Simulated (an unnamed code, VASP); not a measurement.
# Cross-check of HfN between VASP and the unnamed code, part 2 of 2

Wanted: the spread between two codes on one cell, functional and k mesh. The cell is taken from a series of runs on this material, whose earlier steps may have relaxed, scaled, displaced or heated it; both programs get it as it stands.

VASP 6.6.1 and the unnamed code.

So far: The structure; the unnamed code: elastic constants, PBEsol.

### Step 3. VASP: elastic constants, PBEsol

Level of this step: PBEsol; plane waves and PAW (Hf_pv, N) (VASP).

The same cell, functional, mesh and smearing now go to VASP, with its own data sets.

Lines of VASP's logs that name or quote its potential files are left out.

Input file INCAR:

```
SYSTEM = HfN
PREC = Accurate
ENCUT = 600
EDIFF = 1E-08
NELM = 120
ISMEAR = 0
SIGMA = 0.05
LREAL = .FALSE.
ALGO = Normal
GGA = PS
NBANDS = 13
LASPH = .TRUE.
LORBIT = 11
LWAVE = .FALSE.
LCHARG = .FALSE.
ISIF = 3
IBRION = 6
NFREE = 2
POTIM = 0.015
NSW = 1
GGA_COMPAT = .FALSE.
KPAR = 2
```

Input file POSCAR:

```
HfN
1.0
    0.0000000000      2.2508222087      2.2508222087
    2.2508222087      0.0000000000      2.2508222087
    2.2508222087      2.2508222087      0.0000000000
Hf N
1 1
Direct
    0.0000000000      0.0000000000      0.0000000000
    0.5000000000      0.5000000000      0.5000000000
```

Input file KPOINTS:

```
Automatic mesh
0
Gamma
14 14 14
0 0 0
```

Potentials, in the order of the species: Hf_pv and N (PBE family, release 64).

On the command line:

```bash
$ mpirun -np 2 vasp_std
```

Numbers of over 12 decimals in the logs are rounded to 6 here.

Log:

```text
[banner, memory and clock lines left out]
running    2 mpi-ranks, on    1 nodes
 distrk:  each k-point on    1 cores,    2 groups
 distr:  one band on    1 cores,    1 groups

 POSCAR found type information on POSCAR HfN
 POSCAR found :  2 types and       2 ions
|                                                                             |
|               ----> ADVICE to this user running VASP <----                  |
|                                                                             |
|     You enforced a specific xc type in the INCAR file but a different       |
|     [... a line on the potential file left out ...]
|     I HOPE YOU KNOW WHAT YOU ARE DOING!                                     |
|                                                                             |

 LDA part: xc-table for (Slater+PW92), standard interpolation
 POSCAR, INCAR and KPOINTS ok, starting setup
 FFT: planning ... GRIDC
 FFT: planning ... GRID_SOFT
 FFT: planning ... GRID
 WAVECAR not read
 entering main loop
       N       E                     dE             d eps       ncg     rms          rms(c)
DAV:   1     0.427314400087E+02    0.42731E+02   -0.85470E+03  2704   0.121E+03
DAV:   2    -0.232650400392E+02   -0.65996E+02   -0.61811E+02  3552   0.269E+02
DAV:   3    -0.257070505592E+02   -0.24420E+01   -0.24107E+01  3308   0.434E+01
DAV:   4    -0.257217924860E+02   -0.14742E-01   -0.14730E-01  3015   0.349E+00
DAV:   5    -0.257219027191E+02   -0.11023E-03   -0.11023E-03  3264   0.271E-01    0.513E+01
DAV:   6    -0.230942472276E+02    0.26277E+01   -0.83258E+00  3205   0.233E+01    0.422E+01
DAV:   7    -0.230196440010E+02    0.74603E-01   -0.52014E-01  2944   0.644E+00    0.260E+01
DAV:   8    -0.229980140786E+02    0.21630E-01   -0.11166E-01  3254   0.300E+00    0.581E+00
DAV:   9    -0.229912112632E+02    0.68028E-02   -0.26780E-02  3177   0.129E+00    0.205E+00
DAV:  10    -0.229908365144E+02    0.37475E-03   -0.23533E-03  3269   0.446E-01    0.411E-01
DAV:  11    -0.229907884212E+02    0.48093E-04   -0.15585E-04  3163   0.128E-01    0.543E-02
DAV:  12    -0.229907878033E+02    0.61786E-06   -0.11883E-05  3376   0.300E-02    0.744E-03
DAV:  13    -0.229907875209E+02    0.28239E-06   -0.27931E-07  3207   0.543E-03    0.876E-03
DAV:  14    -0.229907874678E+02    0.53150E-07   -0.30717E-08  3303   0.161E-03    0.623E-03
DAV:  15    -0.229907874892E+02   -0.21419E-07   -0.13457E-08  1964   0.115E-03    0.543E-04
DAV:  16    -0.229907874923E+02   -0.30973E-08   -0.19113E-09  1402   0.512E-04
   1 F= -.22990787E+02 E0= -.22990247E+02  d E =-.108012E-02
[... from here on, the cycles between the ionic steps are left out ...]
   2 F= -.22976472E+02 E0= -.22975795E+02  d E =-.135380E-02
   9 F= -.22988941E+02 E0= -.22988360E+02  d E =-.116356E-02
  10 F= -.22988941E+02 E0= -.22988360E+02  d E =-.116357E-02
  11 F= -.22988941E+02 E0= -.22988360E+02  d E =-.116356E-02
  12 F= -.22988941E+02 E0= -.22988360E+02  d E =-.116357E-02
  13 F= -.22988941E+02 E0= -.22988360E+02  d E =-.116357E-02
  14 F= -.22989379E+02 E0= -.22988834E+02  d E =-.109040E-02
  15 F= -.22989379E+02 E0= -.22988834E+02  d E =-.109039E-02
  16 F= -.22989380E+02 E0= -.22988834E+02  d E =-.109040E-02
 Finite differences progress:
  Degree of freedom:   8/  8
  Displacement:        1/  2
  Total:              15/ 16
 bond charge predicted
       N       E                     dE             d eps       ncg     rms          rms(c)
DAV:   1    -0.229893709560E+02    0.86633E-05   -0.26227E+00  6399   0.110E+01    0.984E-01
DAV:   2    -0.229898345121E+02   -0.46356E-03   -0.17350E-02  7824   0.103E+00    0.511E-01
DAV:   3    -0.229893849293E+02    0.44958E-03   -0.76895E-04  6837   0.252E-01    0.180E-01
DAV:   4    -0.229893819868E+02    0.29425E-05   -0.18817E-04  7949   0.108E-01    0.417E-02
DAV:   5    -0.229893801422E+02    0.18447E-05   -0.65798E-06  7349   0.236E-02    0.132E-02
DAV:   6    -0.229893796295E+02    0.51261E-06   -0.93929E-07  7489   0.898E-03    0.338E-03
DAV:   7    -0.229893796199E+02    0.96761E-08   -0.15532E-07  7474   0.329E-03    0.678E-04
DAV:   8    -0.229893796185E+02    0.13590E-08   -0.34846E-09  3522   0.590E-04
  17 F= -.22989380E+02 E0= -.22988834E+02  d E =-.109039E-02
 Finite differences progress:
  Degree of freedom:   8/  8
  Displacement:        2/  2
  Total:              16/ 16
```

Parts of OUTCAR (step 3):

```text
ion  position               nearest neighbor table
   1  0.000  0.000  0.000-   2 2.25   2 2.25   2 2.25   2 2.25   2 2.25   2 2.25
   2  0.500  0.500  0.500-   1 2.25   1 2.25   1 2.25   1 2.25   1 2.25   1 2.25

  LATTYP: Found a face centered cubic cell.
 ALAT       =     4.5016444174

 Subroutine GETGRP returns: Found 48 space group operations
 (whereof 48 operations were pure point group operations)

The static configuration has the point symmetry O_h .

 Found    104 irreducible k-points:

   k-points           NKPTS =    104   k-points in BZ     NKDIM =    104   number of bands    NBANDS=     13

   dimension x,y,z NGX =    28 NGY =   28 NGZ =   28
   dimension x,y,z NGXF=    56 NGYF=   56 NGZF=   56

   ENCUT  =  600.0 eV  44.10 Ry    6.64 a.u.   6.36  6.36  6.36*2*pi/ulx,y,z

   NELECT =      15.0000    total number of electrons

 k-points in reciprocal lattice and weights: Automatic mesh
   0.00000000  0.00000000  0.00000000       0.000
   0.07142857  0.00000000  0.00000000       0.003
   0.14285714  0.00000000  0.00000000       0.003
   0.21428571  0.00000000  0.00000000       0.003
   0.28571429  0.00000000  0.00000000       0.003
   0.35714286  0.00000000  0.00000000       0.003
   0.42857143  0.00000000  0.00000000       0.003
   0.50000000  0.00000000  0.00000000       0.001
   0.07142857  0.07142857  0.00000000       0.002
[...]
-0.28571429  0.42857143  0.21428571       0.009
  -0.28571429  0.50000000  0.21428571       0.004

 average (electrostatic) potential at core
       1 -34.3216       2 -61.5791

 E-fermi :   8.2861

 k-point     1 :       0.0000    0.0000    0.0000
  band No.  band energies     occupation
    ...
      6       5.2973      2.00000
      7       5.2978      2.00000
      8       7.9180      2.00000
      9       7.9223      2.00000
     10       7.9223      2.00000
     11      10.2125      0.00000
     12      10.2655      0.00000
     13      10.2706      0.00000

 k-point     2 :       0.0714    0.0000    0.0000
  band No.  band energies     occupation
    ...
      6       4.9868      2.00000
      7       4.9924      2.00000
      8       8.0557      2.00000
      9       8.0991      2.00000
     10       8.1068      2.00000
     11      10.5878      0.00000
     12      10.6712      0.00000
     13      10.6777      0.00000

 k-point     3 :       0.1429    0.0000    0.0000
  band No.  band energies     occupation
    ...
      4      -8.7368      2.00000
      5       3.6544      2.00000
      6       4.3099      2.00000
      7       4.3131      2.00000
      8       8.3007      0.68004
      9       8.5561      0.00000
     10       8.5567      0.00000
     11      11.5043      0.00000
     12      11.6879      0.00000
     13      11.6936      0.00000

  Total       -0.3121195     -0.3247847     -0.3247847      0.0000000      0.0000000      0.0000000
  in kB      -21.9269338    -22.8166831    -22.8166831      0.0000000      0.0000000      0.0000000
  external PRESSURE =     -22.5201000 kB  Pullay stress =       0.0000000 kB

  energy-cutoff  :      600.00
  volume of cell :       22.81
      direct lattice vectors                 reciprocal lattice vectors
     0.000000000  2.250822209  2.250822209    -0.222141046  0.222141046  0.222141046
     2.250822209  0.000000000  2.250822209     0.222141046 -0.222141046  0.222141046
     2.250822209  2.250822209  0.000000000     0.222141046  0.222141046 -0.222141046

 POSITION                                       TOTAL-FORCE (eV/Angst)
 -----------------------------------------------------------------------------------
      0.00000      0.00000      0.00000        -0.187681      0.000000      0.000000
      2.23582      2.25082      2.25082         0.187681      0.000000      0.000000
 -----------------------------------------------------------------------------------
    total drift:                                0.000027     -0.000000     -0.000000

  FREE ENERGIE OF THE ION-ELECTRON SYSTEM (eV)
  ---------------------------------------------------
  free  energy   TOTEN  =       -22.9893796185 eV

  energy  without entropy=      -22.9882892287  energy(sigma->0) =      -22.98883442

  SYMMETRIZED ELASTIC MODULI (kBar)
 Direction    XX          YY          ZZ          XY          YZ          ZX
 --------------------------------------------------------------------------------
 XX        6157.9740   1198.3171   1198.3171     -0.0000     -0.0000     -0.0000
 YY        1198.3171   6157.9740   1198.3171      0.0000     -0.0000      0.0000
 ZZ        1198.3171   1198.3171   6157.9740      0.0000      0.0000      0.0000
 XY          -0.0000      0.0000      0.0000   1125.7457      0.0000     -0.0000
 YZ          -0.0000     -0.0000      0.0000      0.0000   1125.7457      0.0000
 ZX          -0.0000      0.0000      0.0000     -0.0000      0.0000   1125.7457
 --------------------------------------------------------------------------------

 Eigenvectors and eigenvalues of the dynamical matrix
 ----------------------------------------------------

   1 f  =   15.346569 THz    96.425339 2PiTHz  511.906451 cm-1    63.468282 meV
             X         Y         Z           dx          dy          dz
      0.000000  0.000000  0.000000     0.000000    0.269705    0.000000
      2.250822  2.250822  2.250822     0.000000   -0.962943    0.000000

   2 f  =   15.346569 THz    96.425339 2PiTHz  511.906451 cm-1    63.468282 meV
             X         Y         Z           dx          dy          dz
      0.000000  0.000000  0.000000    -0.269705    0.000000    0.000000
      2.250822  2.250822  2.250822     0.962943    0.000000    0.000000

   3 f  =   15.346569 THz    96.425339 2PiTHz  511.906451 cm-1    63.468282 meV
             X         Y         Z           dx          dy          dz
      0.000000  0.000000  0.000000     0.000000    0.000000   -0.269705
      2.250822  2.250822  2.250822     0.000000    0.000000    0.962943

   4 f/i=    0.000150 THz     0.000940 2PiTHz    0.004989 cm-1     0.000619 meV
             X         Y         Z           dx          dy          dz
      0.000000  0.000000  0.000000     0.962943    0.000000    0.000000
      2.250822  2.250822  2.250822     0.269705    0.000000    0.000000

   5 f/i=    0.000150 THz     0.000940 2PiTHz    0.004989 cm-1     0.000619 meV
             X         Y         Z           dx          dy          dz
      0.000000  0.000000  0.000000     0.000000   -0.962943    0.000000
      2.250822  2.250822  2.250822     0.000000   -0.269705    0.000000

   6 f/i=    0.000150 THz     0.000940 2PiTHz    0.004989 cm-1     0.000619 meV
             X         Y         Z           dx          dy          dz
      0.000000  0.000000  0.000000     0.000000    0.000000    0.962943
      2.250822  2.250822  2.250822     0.000000    0.000000    0.269705

 ELASTIC MODULI CONTR FROM IONIC RELAXATION (kBar)
 Direction    XX          YY          ZZ          XY          YZ          ZX
 --------------------------------------------------------------------------------
 XX           0.0000      0.0000      0.0000      0.0000      0.0000      0.0000
 YY           0.0000      0.0000      0.0000      0.0000      0.0000      0.0000
 ZZ           0.0000      0.0000      0.0000      0.0000      0.0000      0.0000
 XY           0.0000      0.0000      0.0000      0.0000      0.0000      0.0000
 YZ           0.0000      0.0000      0.0000      0.0000      0.0000      0.0000
 ZX           0.0000      0.0000      0.0000      0.0000      0.0000      0.0000
 --------------------------------------------------------------------------------

 TOTAL ELASTIC MODULI (kBar)
 Direction    XX          YY          ZZ          XY          YZ          ZX
 --------------------------------------------------------------------------------
 XX        6157.9740   1198.3171   1198.3171     -0.0000     -0.0000     -0.0000
 YY        1198.3171   6157.9740   1198.3171      0.0000     -0.0000      0.0000
 ZZ        1198.3171   1198.3171   6157.9740      0.0000      0.0000      0.0000
 XY          -0.0000      0.0000      0.0000   1125.7457      0.0000     -0.0000
 YZ          -0.0000     -0.0000      0.0000      0.0000   1125.7457      0.0000
 ZX          -0.0000      0.0000      0.0000     -0.0000      0.0000   1125.7457
 --------------------------------------------------------------------------------

 total charge
# of ion       s       p       d       tot
------------------------------------------
    1        0.296   6.593   1.792   8.681
    2        1.224   2.496   0.000   3.720
--------------------------------------------------
tot          1.520   9.089   1.792  12.401

[... 3 further parts left out ...]
```

CONTCAR:

```
HfN
   1.00000000000000
     0.0000000000000000    2.2508222086999998    2.2508222086999998
     2.2508222086999998    0.0000000000000000    2.2508222086999998
     2.2508222086999998    2.2508222086999998    0.0000000000000000
  Hf              N
     1     1
Direct
     0.0000000000000000    0.0000000000000000    0.0000000000000000
     0.5033321156913285    0.4966678843086715    0.4966678843086715
```

This run has no spin polarisation. Its electron count is odd, so without a moment it is a metal by construction. The last energy, forces, stress and levels in OUTCAR belong to the last displaced cell, not to the cell of POSCAR. Harder data sets than Hf_pv exist (the GW ones), and pressures, volumes and forces can shift noticeably with them.

Levels, forces or a CONTCAR printed for this step are those of its last displaced cell, not of the structure at rest.

### Step 4. Differences

Known differences besides the potentials themselves: the data sets hold 31 valence electrons in the unnamed code (on its default PAW (the set named soft_2) files) and 15 in VASP; the cutoff is 420 eV in the unnamed code and 600 eV in VASP; the unnamed code makes its cores anew for this functional, VASP keeps those of its PBE data sets; VASP takes each elastic constant from one size of strain, the unnamed code from those that its log lists. Total energies have different zeros and are not compared.

Compared:

```tsv
quantity	unnamed code	VASP	difference
C11 (GPa)	634.1	615.8	+2.98 %
C22 (GPa)	634.1	615.8	+2.98 %
C33 (GPa)	634.1	615.8	+2.98 %
C12 (GPa)	109.4	119.8	-8.68 %
C13 (GPa)	109.4	119.8	-8.68 %
C23 (GPa)	109.4	119.8	-8.68 %
C44 (GPa)	116.6	112.6	+3.62 %
C55 (GPa)	116.6	112.6	+3.62 %
C66 (GPa)	116.6	112.6	+3.62 %
```

### Step 5. Summary of results

- difference in C12 (elastic constants, PBEsol): -8.7 %

The difference in C12 is -8.7 % (elastic constants, PBEsol), beyond the 5 % picked in this series as the mark of a large difference. The data sets hold unlike numbers of valence electrons (31 in the unnamed code and 15 in VASP), so part of the differences may come from the potentials. How closely two codes agree says nothing of how well the functional describes the real material.

[Lines on the potential files, build, host, timing and source positions are cut from VASP's logs without a mark.]

[Logs are printed without paths, hosts, clocks, repeated set-up lines and the standing remarks that a program may print on its own settings, such as how far it seeks lower states.]

[Hosts, paths, dates, database ids (printed as entryN), source tags and the programs' standing remarks are cut or masked in the printed files.]

[VASP runs that did not converge can be left out without a line of their own.]
